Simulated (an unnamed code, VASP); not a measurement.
# BN: VASP beside the unnamed code

Aim: how closely do two programs agree when they are given the same cell, functional and k mesh? The cell is taken from a series of runs on this material, whose earlier steps may have relaxed, scaled, displaced or heated it; both programs get it as it stands.

Calculated with the unnamed code; plane waves, with VASP 6.6.1 beside it; PBE.

## Step 1: The starting structure

Symmetry: I-4m2, No. 119, tetragonal system. Conventional cell: a = 2.486 Å, b = 2.486 Å, c = 3.670 Å, α = 90.00°, β = 90.00°, γ = 90.00°. Nearest to B lie 4 N at 1.54 Å. Nearest to N lie 4 B at 1.54 Å. Farther neighbours and most contacts between anions are not listed.

## Step 2: unnamed code: zone-centre phonons, PBE

The unnamed code runs on its PAW soft_1 files.

Second derivatives magnify differences that forces hide, and they need a tight electronic threshold.

input.yaml

```yaml
crystal:
  lattice:
    - [0.0, 1.7576815454, 1.8351625836]
    - [1.7576815454, 0.0, 1.8351625836]
    - [1.7576815454, 1.7576815454, 0.0]
  atoms:
    - { symbol: B, position: [0.0, 0.0, 0.0] }
    - { symbol: "N", position: [0.25, 0.25, 0.25] }
kpoints:
  mp_grid: { grid: [12, 12, 12] }
hamiltonian:
  xc: pbe
  pseudopotentials: { kind: paw, paw: { folder: soft_1 } }
scf:
  occupations: { method: fixed }
output:
  eigenvalues: true
phonons:
  method: dfpt
  dielectric: true
  rigid_motions: translations
```

On the command line:

```
> dft run input.yaml --threads 4 --pin off --max-ram 10240MiB --backend cpu --events-out ev --progress --plain --runs-dir out
```

Numbers of over 12 decimals in the logs are rounded to 6 here.

What it wrote:

```text
Engine: dft, x86_64-unknown-linux-gnu
Pseudopotentials: kind: paw
Pseudopotential: B, paw, valence charge 3, recommended cutoff 420 eV (normal), soft_1/B.paw
Pseudopotential: N, paw, valence charge 5, recommended cutoff 420 eV (normal), soft_1/N.paw
Functional definition: PBE
  parameter kappa = 0.804
  parameter beta = 0.066725
  exchange = pbe_x(kappa = kappa, mu = beta*pi^2/3)
  correlation = pbe_c(beta = beta)
Crystal: 2 atoms, lattice volume = 11.339 Å³
Basis set: ecut = 420 eV, 215 PW (Γ), exchange–correlation on 36×36×36 points (8 copies of the dense FFT grid, shifted against one another)
Bands: 8, of which v1, the nominal top of the filled ones, is band 4 counted from 1 (3 counted from 0)
Symmetry: 8 space group operations
k-points: 868 of 1728 (irreducible under 1 space group operation, time reversal used)
Non-local potential: B, projectors of the file, l = 0: 2, l = 1: 2, l = 2: 1
Non-local potential: N, projectors of the file, l = 0: 2, l = 1: 2, l = 2: 1
PAW form: soft (Blöchl's): semilocal exchange-correlation on the pseudo side does not see the compensation charge
PAW one-centre angular grid: B, 110 points (default); XC on 64 Gauss nodes
PAW one-centre angular grid: N, 110 points (default); XC on 64 Gauss nodes
Initial density: superposition of atomic densities (chi_scale 0.1, normalization cell, long waves kept (reshape's long-wave potential 0.00 eV rms))
Initial wavefunctions: pseudopotential atomic-orbital guess
Functional: x = pbe(κ = 0.804, μ = 0.219515), c = pbe(β = 0.066725)
SCF iter   1: F=—  HF=-542.933691 eV  |F-HF|=—  |Δ(HF+E_count)|=         —  Δρ=1.55e-1  dr2=2.15e0  ethr=3.10e-3  ⟨swp⟩=3.9  Hψ=39224  notcnv=0  defer=1552
preconditioner: auto → none  [insulator: Δε(μ)=5.456 eV  Ē_g=20.914 eV  n_scr=0 (ndim 8)  ℏωp=31.2 eV  f_vac=0.000  ε∞_Penn≈3.2]
SCF iter   2: F=—  HF=-542.273594 eV  |F-HF|=—  |Δ(HF+E_count)|=   6.60e-1  Δρ=6.55e-2  dr2=2.64e-1  ethr=3.10e-3  ⟨swp⟩=2.0  Hψ=20481  notcnv=0  defer=211
SCF iter   3: F=—  HF=-542.221225 eV  |F-HF|=—  |Δ(HF+E_count)|=   5.24e-2  Δρ=2.34e-2  dr2=3.69e-2  ethr=3.10e-3  ⟨swp⟩=3.0  Hψ=11234  notcnv=0  defer=1625
SCF iter   4: F=—  HF=-542.217878 eV  |F-HF|=—  |Δ(HF+E_count)|=   3.35e-3  Δρ=3.10e-3  dr2=3.73e-4  ethr=4.61e-4  ⟨swp⟩=3.0  Hψ=12154  notcnv=0  defer=1734
SCF iter   5: F=—  HF=-542.218024 eV  |F-HF|=—  |Δ(HF+E_count)|=   1.46e-4  Δρ=2.78e-4  dr2=4.19e-6  ethr=4.67e-6  ⟨swp⟩=3.0  Hψ=11586  notcnv=0  defer=1734
SCF iter   6: F=—  HF=-542.218024 eV  |F-HF|=—  |Δ(HF+E_count)|=   5.53e-7  Δρ=1.81e-5  dr2=8.86e-9  ethr=5.24e-8  ⟨swp⟩=2.7  Hψ=10757  notcnv=0  defer=11
SCF iter   7: F=—  HF=-542.218024 eV  |F-HF|=—  |Δ(HF+E_count)|=   8.32e-8  Δρ=1.88e-6  dr2=3.30e-10  ethr=1.11e-10  ⟨swp⟩=2.0  Hψ=10400  notcnv=0  defer=6
SCF iter   8: F=-542.218024 eV  HF=-542.218024 eV  |F-HF|=4.55e-13  |Δ(HF+E_count)|=  6.86e-11  Δρ=1.09e-7  dr2=7.23e-13  ethr=1.25e-12  ⟨swp⟩=6.3  Hψ=35154  notcnv=0
SCF 1 converged in 8 iterations: F = -542.218024 eV  dr2 = 7.23e-13
  greatest PAW one-centre occupation: 0.793 electrons in one spin orbital (limit 2), on the N atom at site 1 (counted from 0), in its partial waves of l = 0
NSCF: frozen V_eff on 3 k-points
DFPT response loops at Γ: preconditioner auto → none (the input reference at scf.mixing.eps_inf says where Resta's filter doesn't serve); β = 0.50; Broyden in place of MSR1
SCF converged after 8 iterations
Free energy (F): -542.218024 eV
Harris-Foulkes:  -542.218024 eV  (|F-HF|=4.55e-13)
Internal energy: -542.218024 eV  (E = F + TS)
E sigma→0 (E₀):  -542.218024 eV
Fermi energy:    11.997217 eV
--- Per-component energies (eV) ---
  E_band       = 30.092380
  E_kinetic    = 186.063377
  E_local      = -154.462965  (includes V_loc(G=0)·N_el)
  E_nonlocal   = 42.360526
  E_hartree    = 47.925689
  E_xc         = -93.815646
  E_vxc        = -116.062097  (∫ρ·V_xc dr)
  E_paw        = -206.917674  (= ΣΔE_a)
  E_vpaw       = -23.658773  (= ΣTr[D̂ρ^β])
  E_aug_tail   = 0.000942  (compensation charges beyond the density's cutoff)
  E_ewald      = -363.372274
  E_smearing   = -0.000000  (= −TS)
  E_closure    = 0.000000  (closes the sum)
  Σ components = -542.218024   (vs F -542.218024, Δ=0.00e0)
--- Band table (eV; the first three rows and the last of 868) ---
  k-point 0: bands = ["-8.8633", "11.5261", "11.9972", "11.9972", "20.7735", "20.7735", "21.0840", "22.8147"]
  k-point 1: bands = ["-8.6883", "10.8427", "11.5387", "11.8252", "20.9472", "21.0657", "21.4368", "23.3550"]
  k-point 2: bands = ["-8.1693", "8.7377", "10.9863", "11.4090", "21.2783", "21.7632", "22.1063", "24.6519"]
  k-point 867: bands = ["-4.4401", "0.7758", "9.4669", "10.1766", "21.7239", "23.0323", "23.3128", "27.5251"]
--- Phonons (Γ-DFPT): 4 representative perturbations + reference, on 868 of 1728 k-points (Σ response iterations 12) ---
  k mesh reduced under 1 symmetry operation, with k and −k counted as one. Each operation leaves every solved perturbation unchanged. A smaller set is not considered because the run solves the response to a homogeneous field
  ASR residual: 4.545e-5 → 0.000e0 eV/Å²; symmetrization residual: 6.829e-7 eV/Å²
  ASR residual per site (eV/Å²): 2.40e-6 4.54e-5
  Γ frequencies (cm⁻¹): 0.00 0.00 0.00 1068.85 1092.18 1092.18
  ε∞ (high-frequency dielectric tensor):
        4.508756    -0.000000     0.000000
        0.000000     4.508756     0.000000
       -0.000000    -0.000000     4.717052
  ε⁰ (static dielectric tensor: ions relaxed, cell fixed):
        6.564618     0.000000     0.000000
        0.000000     6.564618     0.000000
       -0.000000    -0.000000     7.148889
  ε⁰ − ε∞ (ionic part):
        2.055862     0.000000     0.000000
        0.000000     2.055862    -0.000000
        0.000000    -0.000000     2.431837
  softest optical mode at Γ: 1068.85 cm⁻¹; the repairs (sum rule, projections) moved no ω² at Γ by more than (0.99 cm⁻¹)²
  Born effective charges Z* (e; rows j = field, columns β = displacement):
    site 0:
         1.85688    0.00000    0.00000
         0.00000    1.85688   -0.00000
         0.00000    0.00000    1.97640
    site 1:
        -1.85688   -0.00000   -0.00000
        -0.00000   -1.85688    0.00000
        -0.00000   -0.00000   -1.97640
  Z* charge neutrality: 1.227e-6 e pre-enforcement
  k-mesh period / interband length: 29.8 Å / 1.29 Å = 23.10 at k = (0.0000, 0.0000, 0.0000), direct gap 8.776 eV — 14 or more, which is no proof of convergence
  optical modes at Γ without the LO–TO term, one row a degenerate level:
      ω (cm⁻¹)  modes    IR ((D/Å)²/amu)
       1068.85      1            14.7704
       1092.18      2            26.0760
  optical modes at Γ + LO–TO along q̂ = [1.0000, 0.0000, 0.0000]:
      ω (cm⁻¹)  modes    IR ((D/Å)²/amu)
       1068.85      1            14.7704
       1092.18      1            13.0380
       1317.87      1            13.0380
  optical modes at Γ + LO–TO along q̂ = [0.0000, 1.0000, 0.0000]:
      ω (cm⁻¹)  modes    IR ((D/Å)²/amu)
       1068.85      1            14.7704
       1092.18      1            13.0380
       1317.87      1            13.0380
  optical modes at Γ + LO–TO along q̂ = [0.0000, 0.0000, 1.0000]:
      ω (cm⁻¹)  modes    IR ((D/Å)²/amu)
       1092.18      2            26.0760
       1315.83      1            14.7704
```

It took 30 s on 4 threads of Intel Xeon at 2.50GHz (Skylake/Cascade Lake), shared host; peak memory 0.59 GiB.

(Part 1 of 2 ends here.)

[Lines on the potential files, build, host, timing and source positions are cut from VASP's logs without a mark.]

[Logs are printed without paths, hosts, clocks, repeated set-up lines and the standing remarks that a program may print on its own settings, such as how far it seeks lower states.]

[Hosts, paths, dates, database ids (printed as entryN), source tags and the programs' standing remarks are cut or masked in the printed files.]

[VASP runs that did not converge can be left out without a line of their own.]
